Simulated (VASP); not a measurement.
# TaO3 (Pm-3m) in VASP: a series of runs

The runs below take TaO3 through single point, with PBEsol.

Everything below comes from runs of VASP 6.6.1. Logs are shortened: lines on timing, memory, paths and dates and some standing lists are left out, and cuts for length are marked.

## Step 1: The cell of the first run

Symmetry: Pm-3m, No. 221, cubic system. Conventional cell: a = 3.795 Å, b = 3.795 Å, c = 3.795 Å, α = 90.00°, β = 90.00°, γ = 90.00°. Within 2.5 Å of Ta (site symmetry m-3m) lie 6 O at 1.90 Å. Within 2.5 Å of O (site symmetry 4/mmm) lie 2 Ta at 1.90 Å.

## Step 2: Single point, PBEsol

Input file INCAR:

```
ALGO     = Normal         # electronic algorithm
EDIFF    = 1E-6           # SCF threshold, eV
ENCUT    = 520            # plane-wave cutoff, eV
GGA      = PS             # functional
ISIF     = 2              # what is computed and relaxed
ISMEAR   = -1             # smearing method
LASPH    = True           # aspherical terms in the spheres
LCHARG   = False          # write CHGCAR
LREAL    = False          # projectors in reciprocal space
LWAVE    = False          # write WAVECAR
NBANDS   = 22             # bands
NELM     = 100            # most SCF steps
PREC     = Accurate       # precision mode
SIGMA    = 0.1            # smearing width, eV
```

Input file KPOINTS:

```
k-points
0
Gamma
  6 6 6
```

Input file POSCAR:

```
TaO3
1.0
    3.7951341765      0.0000000000      0.0000000000
    0.0000000000      3.7951341765      0.0000000000
    0.0000000000      0.0000000000      3.7951341765
Ta O
1 3
Direct
    0.5000000000      0.5000000000      0.5000000000
    0.0000000000      0.5000000000      0.5000000000
    0.5000000000      0.5000000000      0.0000000000
    0.5000000000      0.0000000000      0.5000000000
```

Potentials or basis: VASP PAW PBE potentials, release 64 (Ta_pv, O).

The run is started by

```bash
$ cat potpaw_PBE.64/Ta_pv/POTCAR potpaw_PBE.64/O/POTCAR > POTCAR
$ mpirun -np 1 vasp_std > vasp.out
```

OUTCAR:

```text
EDIFF = 1E-6
   ENCUT = 520
   GGA = PS
   ISIF = 2
   ISMEAR = -1
   LASPH = True
   LREAL = False
   NELM = 100
   PREC = Accurate

 ion  position               nearest neighbor table
   1  0.500  0.500  0.500-   2 1.90   3 1.90   4 1.90   3 1.90   4 1.90   2 1.90
   2  0.000  0.500  0.500-   1 1.90   1 1.90
   3  0.500  0.500  0.000-   1 1.90   1 1.90
   4  0.500  0.000  0.500-   1 1.90   1 1.90

  LATTYP: Found a simple cubic cell.
 ALAT       =     3.7951341765

  Lattice vectors:

 A1 = (   3.7951341765,   0.0000000000,   0.0000000000)
 A2 = (   0.0000000000,   3.7951341765,   0.0000000000)
 A3 = (   0.0000000000,   0.0000000000,   3.7951341765)

Analysis of symmetry for initial positions (statically):
=====================================================================
 Subroutine PRICEL returns:
 Original cell was already a primitive cell.

 Routine SETGRP: Setting up the symmetry group for a
 simple cubic supercell.

 Subroutine GETGRP returns: Found 48 space group operations
 (whereof 48 operations were pure point group operations)
 out of a pool of 48 trial point group operations.

The static configuration has the point symmetry O_h .

Analysis of symmetry for dynamics (positions and initial velocities):
=====================================================================
 Subroutine PRICEL returns:
 Original cell was already a primitive cell.

 Routine SETGRP: Setting up the symmetry group for a
 simple cubic supercell.

 Subroutine GETGRP returns: Found 48 space group operations
 (whereof 48 operations were pure point group operations)
 out of a pool of 48 trial point group operations.

The dynamic configuration has the point symmetry O_h .

 Subroutine INISYM returns: Found 48 space group operations
 (whereof 48 operations are pure point group operations),
 and found     1 'primitive' translations

----------------------------------------------------------------------------------------

                                     Primitive cell

  volume of cell :      54.6615

  direct lattice vectors                    reciprocal lattice vectors
     3.795134176  0.000000000  0.000000000     0.263495295  0.000000000  0.000000000
     0.000000000  3.795134176  0.000000000     0.000000000  0.263495295  0.000000000
     0.000000000  0.000000000  3.795134176     0.000000000  0.000000000  0.263495295

  length of vectors
     3.795134176  3.795134176  3.795134176     0.263495295  0.263495295  0.263495295

  position of ions in fractional coordinates (direct lattice)
     0.500000000  0.500000000  0.500000000
     0.000000000  0.500000000  0.500000000
     0.500000000  0.500000000  0.000000000
     0.500000000  0.000000000  0.500000000

  ion indices of the primitive-cell ions
   primitive index   ion index
                 1           1
                 2           2
                 3           3
                 4           4

----------------------------------------------------------------------------------------

 KPOINTS: k-points

Automatic generation of k-mesh.
 Grid dimensions read from file:
 generate k-points for:    6    6    6

 Generating k-lattice:

  Cartesian coordinates                     Fractional coordinates (reciprocal lattice)
     0.043915883  0.000000000  0.000000000     0.166666667  0.000000000  0.000000000
     0.000000000  0.043915883  0.000000000     0.000000000  0.166666667  0.000000000
     0.000000000  0.000000000  0.043915883     0.000000000  0.000000000  0.166666667

  Length of vectors
     0.043915883  0.043915883  0.043915883

  Shift w.r.t. Gamma in fractional coordinates (k-lattice)
     0.000000000  0.000000000  0.000000000

 Subroutine IBZKPT returns following result:
 ===========================================

 Found     20 irreducible k-points:

 Following reciprocal coordinates:
            Coordinates               Weight
  0.000000  0.000000  0.000000      1.000000
  0.166667  0.000000  0.000000      6.000000
  0.333333  0.000000  0.000000      6.000000
  0.500000  0.000000  0.000000      3.000000
  0.166667  0.166667  0.000000     12.000000
  0.333333  0.166667  0.000000     24.000000
[... 12 lines left out ...]
  0.500000  0.500000  0.333333      6.000000
  0.500000  0.500000  0.500000      1.000000
   k-points           NKPTS =     20   k-points in BZ     NKDIM =     20   number of bands    NBANDS=     22
   number of dos      NEDOS =    301   number of ions     NIONS =      4
   total plane-waves  NPLWV =  21952
   dimension x,y,z NGX =    28 NGY =   28 NGZ =   28
   dimension x,y,z NGXF=    56 NGYF=   56 NGZF=   56
   ions per type =               1   3
   NGX,Y,Z   is equivalent  to a cutoff of  12.27, 12.27, 12.27 a.u.
   NGXF,Y,Z  is equivalent  to a cutoff of  24.53, 24.53, 24.53 a.u.
 SYSTEM =  unknown system
   PREC   = accura    normal or accurate (medium, high low for compatibility)
   ISTART =      0    job   : 0-new  1-cont  2-samecut
   ICHARG =      2    charge: 1-file 2-atom 10-const
   ISPIN  =      1    spin polarized calculation?
   LNONCOLLINEAR =      F non collinear calculations
   LSORBIT =      F    spin-orbit coupling
   LASPH  =      T    aspherical Exc in radial PAW
   ENCUT  =  520.0 eV  38.22 Ry    6.18 a.u.   7.06  7.06  7.06*2*pi/ulx,y,z
   NELM   =    100;   NELMIN=  2; NELMDL= -5     # of ELM steps
   EDIFF  = 0.1E-05   stopping-criterion for ELM
   LREAL  =      F    real-space projection
   EDIFFG = 0.1E-04   stopping-criterion for IOM
   NSW    =      0    number of steps for IOM
   IBRION =     -1    ionic relax: 0-MD 1-quasi-New 2-CG
   NFREE  =      0    steps in history (QN), initial steepest desc. (CG)
   ISIF   =      2    stress and relaxation
   ISYM   =      2    0-nonsym 1-usesym 2-fastsym
   POTIM  = 0.5000    time-step for ionic-motion
   TEBEG  =    0.0;   TEEND  =   0.0 temperature during run
   PSTRESS=    0.0 pullay stress
   NELECT =      29.0000    total number of electrons
   NUPDOWN=      -1.0000    fix difference up-down
   EMIN   =  10.00;   EMAX   =-10.00  energy-range for DOS
   EFERMI =   0.00;   METHOD = LEGACY
   ISMEAR =    -1;   SIGMA  =   0.10  broadening in eV -4-tet -1-fermi 0-gaus
   EFERMI_NEDOS =   21; number of points for ismear=-14 and -15
   IALGO  =     38    algorithm
   IMIX   =      4    mixing-type and parameters
     AMIX     =   0.40;   BMIX     =  1.00
     AMIX_MAG =   1.60;   BMIX_MAG =  1.00
  volume/ion in A,a.u.               =      13.67        92.22
  Fermi-wavevector in a.u.,A,eV,Ry     =   1.325298  2.504451 23.897491  1.756416
  Thomas-Fermi vector in A             =   2.454770
   LORBIT       =      0    0 simple, 1 ext, 2 COOP (PROOUT), +10 PAW based schemes
   GGA     = PS    functional components
   LHFCALC =     F    Hartree Fock is set to
   AEXX    =    0.0000 exact exchange contribution
   IVDW    =     0    specifies the selected vdW correction
   LEPSILON=     F    determine dielectric tensor
   LRPA    =     F    only Hartree local field effects (RPA)
 non-spin polarized calculation
  energy-cutoff  :      520.00
  volume of cell :       54.66
 maximum number of plane-waves:      1492
   NGX = 15   NGY = 15   NGZ = 15

 number of electron      28.9999982 magnetization

 Free energy of the ion-electron system (eV)
  ---------------------------------------------------
  ext. energy  EPLUGINS =         0.00000000
  ---------------------------------------------------
  free energy    TOTEN  =       -36.76694780 eV

  energy without entropy =      -36.67851155  energy(sigma->0) =      -36.72272968

 E-fermi :  -0.2557     XC(G=0):  -9.8692

 val. band max:       -0.2642183380   @ k =   0.3333   0.3333   0.1667
 cond. band min:      -0.1902047778   @ k =   0.5000   0.3333   0.3333
 fundamental gap:      0.0740135602
 Fermi energy:        -0.2557222243

 k-point     1 :       0.0000    0.0000    0.0000
  band No.  band energies     occupation
      1     -33.3035      2.00000
      2     -33.3035      2.00000
      3     -33.3035      2.00000
      4     -17.9898      2.00000
      5     -17.2344      2.00000
      6     -17.2344      2.00000
[... 14 lines left out ...]
     21       8.7869      0.00000
     22      14.3701      0.00000

 k-point     2 :       0.1667    0.0000    0.0000
  band No.  band energies     occupation
      1     -33.3499      2.00000
      2     -33.3017      2.00000
      3     -33.3017      2.00000
      4     -17.8630      2.00000
      5     -17.2289      2.00000
      6     -16.9732      2.00000
[... 14 lines left out ...]
     21       9.9481      0.00000
     22      13.6665      0.00000

 k-point     3 :       0.3333    0.0000    0.0000
  band No.  band energies     occupation
      1     -33.4404      2.00000
      2     -33.2981      2.00000
      3     -33.2981      2.00000
      4     -17.7411      2.00000
      5     -17.2172      2.00000
      6     -16.2060      2.00000
[... 14 lines left out ...]
     21      11.1103      0.00000
     22      12.6532      0.00000

 k-point     4 :       0.5000    0.0000    0.0000
  band No.  band energies     occupation
      1     -33.4847      2.00000
      2     -33.2963      2.00000
      3     -33.2963      2.00000
      4     -17.7086      2.00000
      5     -17.2115      2.00000
      6     -15.7095      2.00000
[... 14 lines left out ...]
     21      10.1980      0.00000
     22      12.7628      0.00000

 k-point     5 :       0.1667    0.1667    0.0000
  band No.  band energies     occupation
      1     -33.3484      2.00000
      2     -33.3476      2.00000
      3     -33.2999      2.00000
      4     -17.7132      2.00000
      5     -17.0581      2.00000
      6     -16.8993      2.00000
[... 14 lines left out ...]
     21      10.6089      0.00000
     22      13.7764      0.00000

 k-point     6 :       0.3333    0.1667    0.0000
  band No.  band energies     occupation
      1     -33.4385      2.00000
      2     -33.3443      2.00000
      3     -33.2964      2.00000
      4     -17.5860      2.00000
      5     -16.9855      2.00000
      6     -16.1968      2.00000
[... 14 lines left out ...]
     21      11.7127      0.00000
     22      12.9592      0.00000

 k-point     7 :       0.5000    0.1667    0.0000
  band No.  band energies     occupation
      1     -33.4827      2.00000
      2     -33.3425      2.00000
      3     -33.2946      2.00000
      4     -17.5561      2.00000
      5     -16.9756      2.00000
      6     -15.7008      2.00000
[... 224 lines left out ...]
      6     -15.6656      2.00000
[... 14 lines left out ...]
     21      12.8550      0.00000
     22      12.8550      0.00000

 k-point    17 :       0.3333    0.3333    0.3333
  band No.  band energies     occupation
      1     -33.4294      2.00000
      2     -33.4283      2.00000
      3     -33.4283      2.00000
      4     -16.3363      2.00000
      5     -16.1083      2.00000
      6     -16.1083      2.00000
[... 14 lines left out ...]
     21      13.6197      0.00000
     22      13.6197      0.00000

 k-point    18 :       0.5000    0.3333    0.3333
  band No.  band energies     occupation
      1     -33.4726      2.00000
      2     -33.4271      2.00000
      3     -33.4264      2.00000
      4     -16.2526      2.00000
      5     -16.1010      2.00000
      6     -15.6577      2.00000
[... 14 lines left out ...]
     21      13.3831      0.00000
     22      13.7850      0.00000

 k-point    19 :       0.5000    0.5000    0.3333
  band No.  band energies     occupation
      1     -33.4706      2.00000
      2     -33.4706      2.00000
      3     -33.4248      2.00000
      4     -16.1692      2.00000
      5     -15.6491      2.00000
      6     -15.6491      2.00000
[... 14 lines left out ...]
     21      13.5922      0.00000
     22      14.0736      0.00000

 k-point    20 :       0.5000    0.5000    0.5000
  band No.  band energies     occupation
      1     -33.4686      2.00000
      2     -33.4686      2.00000
      3     -33.4686      2.00000
      4     -15.6407      2.00000
      5     -15.6407      2.00000
      6     -15.6407      2.00000
[... 14 lines left out ...]
     21      14.6045      0.00000
     22      14.6045      0.00000

------------------------ aborting loop because EDIFF is reached ----------------------------------------

  FORCE on cell =-STRESS in cart. coord.  units (eV):
  Direction    XX          YY          ZZ          XY          YZ          ZX
  --------------------------------------------------------------------------------------
  -------------------------------------------------------------------------------------
  Total        8.7061024      8.7061024      8.7061024      0.0000000     -0.0000000      0.0000000
  in kB      255.1837112    255.1837112    255.1837112      0.0000000     -0.0000000      0.0000000
  external PRESSURE =     255.1837112 kB  Pullay stress =       0.0000000 kB

 VOLUME and BASIS-vectors are now :
 -----------------------------------------------------------------------------
  energy-cutoff  :      520.00
  volume of cell :       54.66
      direct lattice vectors                 reciprocal lattice vectors
     3.795134176  0.000000000  0.000000000     0.263495295  0.000000000  0.000000000
     0.000000000  3.795134176  0.000000000     0.000000000  0.263495295  0.000000000
     0.000000000  0.000000000  3.795134176     0.000000000  0.000000000  0.263495295

 POSITION                                       TOTAL-FORCE (eV/Angst)
 -----------------------------------------------------------------------------------
      1.89757      1.89757      1.89757         0.000000      0.000000      0.000000
      0.00000      1.89757      1.89757         0.000000      0.000000      0.000000
      1.89757      1.89757      0.00000         0.000000      0.000000      0.000000
      1.89757      0.00000      1.89757         0.000000      0.000000      0.000000
 -----------------------------------------------------------------------------------
    total drift:                                0.000000      0.000000      0.000000

  FREE ENERGIE OF THE ION-ELECTRON SYSTEM (eV)
  ---------------------------------------------------
  free  energy   TOTEN  =       -36.7669478023 eV

  energy  without entropy=      -36.6785115500  energy(sigma->0) =      -36.72272968
```

Run time: 12 s. Hardware: 1 thread of Intel Xeon 6975P-C, shared host; peak memory 0.17 GiB.

What came out:

* Free energy: -36.7669 eV
* Pressure: 25.5 GPa

Caveat: the PAW data sets were made with another functional, which shifts forces and pressure a little; spin-orbit coupling is left out, which moves the levels of the heavy elements; an odd number of electrons without spin polarisation forces a metal; a magnetic or distorted state may lie lower.

## Step 3: Single point, PBEsol

This run uses another cell than the first one, of 14.29 Å³/atom, 1.045 times its volume.

Input file INCAR:

```
SYSTEM = TaO3
PREC     = Accurate       ! precision mode
ENCUT    = 520            ! plane-wave cutoff, eV
EDIFF    = 1E-6           ! SCF threshold, eV
ISMEAR   = -1             ! smearing method
SIGMA    = 0.1            ! smearing width, eV
LREAL    = .False.        ! projectors in reciprocal space
LASPH    = .True.         ! aspherical terms in the spheres
NELM     = 100            ! most SCF steps
ALGO     = Normal         ! electronic algorithm
ISIF     = 2              ! what is computed and relaxed
LWAVE    = .False.        ! write WAVECAR
LCHARG   = .False.        ! write CHGCAR
GGA      = PS             ! functional
NBANDS   = 22             ! bands
```

Input file KPOINTS:

```
Automatic mesh
0
Gamma
  6 6 6
  0 0 0
```

Input file POSCAR:

```
TaO3
1.0
    3.8517863224      0.0000000000      0.0000000000
    0.0000000000      3.8517863224      0.0000000000
    0.0000000000      0.0000000000      3.8517863224
Ta O
1 3
Direct
    0.5000000000      0.5000000000      0.5000000000
    0.0000000000      0.5000000000      0.5000000000
    0.5000000000      0.5000000000      0.0000000000
    0.5000000000      0.0000000000      0.5000000000
```

Potentials or basis: VASP PAW PBE potentials, release 64 (Ta_pv, O).

The run is started by

```bash
$ cat potpaw_PBE.64/Ta_pv/POTCAR potpaw_PBE.64/O/POTCAR > POTCAR
$ mpirun -np 1 vasp_std > vasp.out
```

Wall time 18 s (1 thread of Intel Xeon 6975P-C, shared host); peak memory 0.18 GiB.

Results (log left out):

| Item | Value |
| --- | --- |
| Free energy | -37.0663 eV |
| Pressure | 13.1 GPa |

Levels at points of the mesh, in eV from the Fermi level:
| k point | band 13 | band 14 | band 15 | band 16 | band 17 | band 18 |
| --- | --- | --- | --- | --- | --- | --- |
| (0.00, 0.00, 0.00) | -0.37 | -0.37 | -0.37 | 3.15 | 3.15 | 3.15 |
| (0.50, 0.00, 0.00) | -1.01 | -0.46 | -0.46 | 3.23 | 6.15 | 6.15 |
| (0.50, 0.50, 0.00) | -1.41 | -1.13 | 0.35 | 6.20 | 6.20 | 7.83 |
| (0.50, 0.50, 0.50) | 0.36 | 0.36 | 0.36 | 7.86 | 7.86 | 7.86 |

Caveat: the PAW data sets were made with another functional, which shifts forces and pressure a little; spin-orbit coupling is left out, which moves the levels of the heavy elements; an odd number of electrons without spin polarisation forces a metal; a magnetic or distorted state may lie lower.
